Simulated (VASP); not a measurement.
# Band gap of AgI: cutoff, mesh and cell, part 2 of 2

How far does the LDA gap of AgI depend on cutoff, mesh and cell? The starting structure is a measured crystal structure from the Crystallography Open Database. Cell and atoms stay as given unless a step says otherwise.

VASP 6.6.1.

Results so far: reference 1.084 eV; cell and atoms relaxed by LDA 1.089 eV; no band path 1.085 eV.

The database entry behind the starting cell differs from later determinations by our own check (about 0.3 % short), so it need not match the best structure at ambient conditions.

### Step 5. Bands with a cutoff of 500 eV (continued)

Level of this step: LDA; plane waves and PAW (I, Ag) (VASP).

OUTCAR, selected parts (step 5):

```text
  Total       -0.8636190     -0.8636190     -0.8636190     -0.0000000     -0.0000000     -0.0000000
  in kB      -20.4068484    -20.4068484    -20.4068484     -0.0000000     -0.0000000     -0.0000000
  external PRESSURE =     -20.4068484 kB  Pullay stress =       0.0000000 kB

 POSITION                                       TOTAL-FORCE (eV/Angst)
 -----------------------------------------------------------------------------------
      4.85475      4.85475      4.85475         0.000000      0.000000      0.000000
      0.00000      0.00000      0.00000        -0.000000     -0.000000     -0.000000
 -----------------------------------------------------------------------------------
    total drift:                               -0.000000     -0.000000     -0.000000

  FREE ENERGIE OF THE ION-ELECTRON SYSTEM (eV)
  ---------------------------------------------------
  free  energy   TOTEN  =        -6.0961712612 eV

  energy  without entropy=       -6.0961712612  energy(sigma->0) =       -6.09617126

[... 1 part as in an earlier step ...]

[... 2 further parts left out ...]
[key lines of the parts left out:]
E-fermi :   3.2423
```

With a cutoff of 500 eV the gap is 1.087 eV, +0.003 eV from the reference.

### Step 6. Bands with an 8×8×8 mesh

Against step 2 the input has an 8×8×8 mesh.

File INCAR:

```
SYSTEM = AgI
PREC = Accurate
ENCUT = 350
EDIFF = 1E-06
NELM = 100
ISMEAR = 0
SIGMA = 0.03
LREAL = .FALSE.
ALGO = Normal
GGA = CA
NBANDS = 21
LORBIT = 11
LWAVE = .FALSE.
LCHARG = .FALSE.
KPAR = 4
```

File POSCAR:

```
AgI
1.0
    0.0000000000      3.2365000000      3.2365000000
    3.2365000000      0.0000000000      3.2365000000
    3.2365000000      3.2365000000      0.0000000000
I Ag
1 1
Direct
    0.7500000000      0.7500000000      0.7500000000
    0.0000000000      0.0000000000      0.0000000000
```

File KPOINTS:

```
Automatic mesh
0
Gamma
8 8 8
0 0 0
```

File KPOINTS_OPT:

```
Line mode
10
Line-mode
Reciprocal
  0.00000000   0.00000000   0.00000000 GAMMA
  0.50000000   0.00000000   0.50000000 X

  0.50000000   0.00000000   0.50000000 X
  0.50000000   0.25000000   0.75000000 W

  0.50000000   0.25000000   0.75000000 W
  0.37500000   0.37500000   0.75000000 K

  0.37500000   0.37500000   0.75000000 K
  0.00000000   0.00000000   0.00000000 GAMMA

  0.00000000   0.00000000   0.00000000 GAMMA
  0.50000000   0.50000000   0.50000000 L

  0.50000000   0.50000000   0.50000000 L
  0.62500000   0.25000000   0.62500000 U

  0.62500000   0.25000000   0.62500000 U
  0.50000000   0.25000000   0.75000000 W

  0.50000000   0.25000000   0.75000000 W
  0.50000000   0.50000000   0.50000000 L

  0.50000000   0.50000000   0.50000000 L
  0.37500000   0.37500000   0.75000000 K

  0.62500000   0.25000000   0.62500000 U
  0.50000000   0.00000000   0.50000000 X
```

PAW data sets: I and Ag (LDA family, release 64).

Run with:

```console
mpirun -np 4 vasp_std
```

What it wrote:

```text
[... set-up lines as in an earlier step ...]
 entering main loop
       N       E                     dE             d eps       ncg     rms          rms(c)
DAV:   1     0.701405483062E+02    0.70141E+02   -0.59684E+03  1274   0.516E+02
DAV:   2    -0.359222770765E+01   -0.73733E+02   -0.69617E+02  1416   0.139E+02
DAV:   3    -0.616494853769E+01   -0.25727E+01   -0.25579E+01  1495   0.259E+01
DAV:   4    -0.620579322732E+01   -0.40845E-01   -0.40840E-01  1633   0.317E+00
[...]
DAV:   9    -0.609732501018E+01    0.17424E-04   -0.76485E-05  1713   0.917E-02    0.436E-02
DAV:  10    -0.609733304214E+01   -0.80320E-05   -0.86721E-06  1368   0.195E-02    0.101E-02
DAV:  11    -0.609733266337E+01    0.37877E-06   -0.40449E-07  1077   0.582E-03
   1 F= -.60973327E+01 E0= -.60973327E+01  d E =-.759776E-27
 Start KPOINTS_OPT (optional k-point list driver)
k-point batch [1-29\100]
       N       E                     dE             ncg
DAV:   1     0.169247392638E+04   -0.96827E+04     1282
DAV:   2    -0.468050635951E+03   -0.21605E+04     1396
DAV:   3    -0.544211352170E+03   -0.76161E+02     1477
DAV:   4    -0.545486832937E+03   -0.12755E+01     1680
DAV:   5    -0.545490719109E+03   -0.38862E-02     1577
DAV:   6    -0.545490782734E+03   -0.63625E-04     1659
DAV:   7    -0.545490783701E+03   -0.96684E-06     1415
[...]
k-point batch [88-100\100]
       N       E                     dE             ncg
DAV:   1     0.798009343388E+04   -0.52920E+04      578
DAV:   2     0.704354092193E+04   -0.93655E+03      624
DAV:   3     0.701262839405E+04   -0.30913E+02      671
DAV:   4     0.701206261998E+04   -0.56577E+00      725
DAV:   5     0.701206108492E+04   -0.15351E-02      727
DAV:   6     0.701206106186E+04   -0.23056E-04      725
DAV:   7     0.701206106170E+04   -0.16146E-06      663
```

The job ended after 31 s (4 MPI ranks of AMD EPYC 7R43, shared host; peak memory 0.5 GiB; 2 min of CPU time).

Parts of OUTCAR (step 6):

```text
  Total       -0.9836208     -0.9836208     -0.9836208      0.0000000      0.0000000      0.0000000
  in kB      -23.2424271    -23.2424271    -23.2424271      0.0000000      0.0000000      0.0000000
  external PRESSURE =     -23.2424271 kB  Pullay stress =       0.0000000 kB

 POSITION                                       TOTAL-FORCE (eV/Angst)
 -----------------------------------------------------------------------------------
      4.85475      4.85475      4.85475         0.000000     -0.000000      0.000000
      0.00000      0.00000      0.00000        -0.000000      0.000000     -0.000000
 -----------------------------------------------------------------------------------
    total drift:                               -0.000001     -0.000001     -0.000000

  FREE ENERGIE OF THE ION-ELECTRON SYSTEM (eV)
  ---------------------------------------------------
  free  energy   TOTEN  =        -6.0973326634 eV

  energy  without entropy=       -6.0973326634  energy(sigma->0) =       -6.09733266

[... 1 part as in an earlier step ...]

[... 2 further parts left out ...]
[key lines of the parts left out:]
E-fermi :   3.2416
```

With an 8×8×8 mesh the gap is 1.085 eV, +0.001 eV from the reference.

### Step 7. All runs side by side

| run | gap (eV) | change (eV) | core minutes |
| --- | --- | --- | --- |
| reference | 1.084 | - | 2.0 |
| cell and atoms relaxed by LDA | 1.089 | 0.004 | 2.0 |
| no band path | 1.085 | 0.0 | 0.387 |
| a cutoff of 500 eV | 1.087 | 0.003 | 2.93 |
| an 8×8×8 mesh | 1.085 | 0.001 | 2.07 |

Core minutes are wall time times ranks of the run shown, on a shared host.

### Step 8. Results

* reference gap: 1.084 eV
* gap with cell and atoms relaxed by LDA: 1.089 eV
* gap with no band path: 1.085 eV
* gap with a cutoff of 500 eV: 1.087 eV
* gap with an 8×8×8 mesh: 1.085 eV

What this shows: Among the runs that read a gap along the path, none moves it by more than 0.005 eV. On finer settings it changes by +0.003 eV with a cutoff of 500 eV and +0.001 eV with an 8×8×8 mesh. The functional's own error isn't tested here. Further runs on this material are not shown.

[Lines on the potential files, build, host, timing and source positions are cut from VASP's logs without a mark.]

[Logs are printed without paths, hosts, clocks, repeated set-up lines and the standing remarks that a program may print on its own settings, such as how far it seeks lower states.]

[Hosts, paths, dates, database ids (printed as entryN), source tags and the programs' standing remarks are cut or masked in the printed files.]
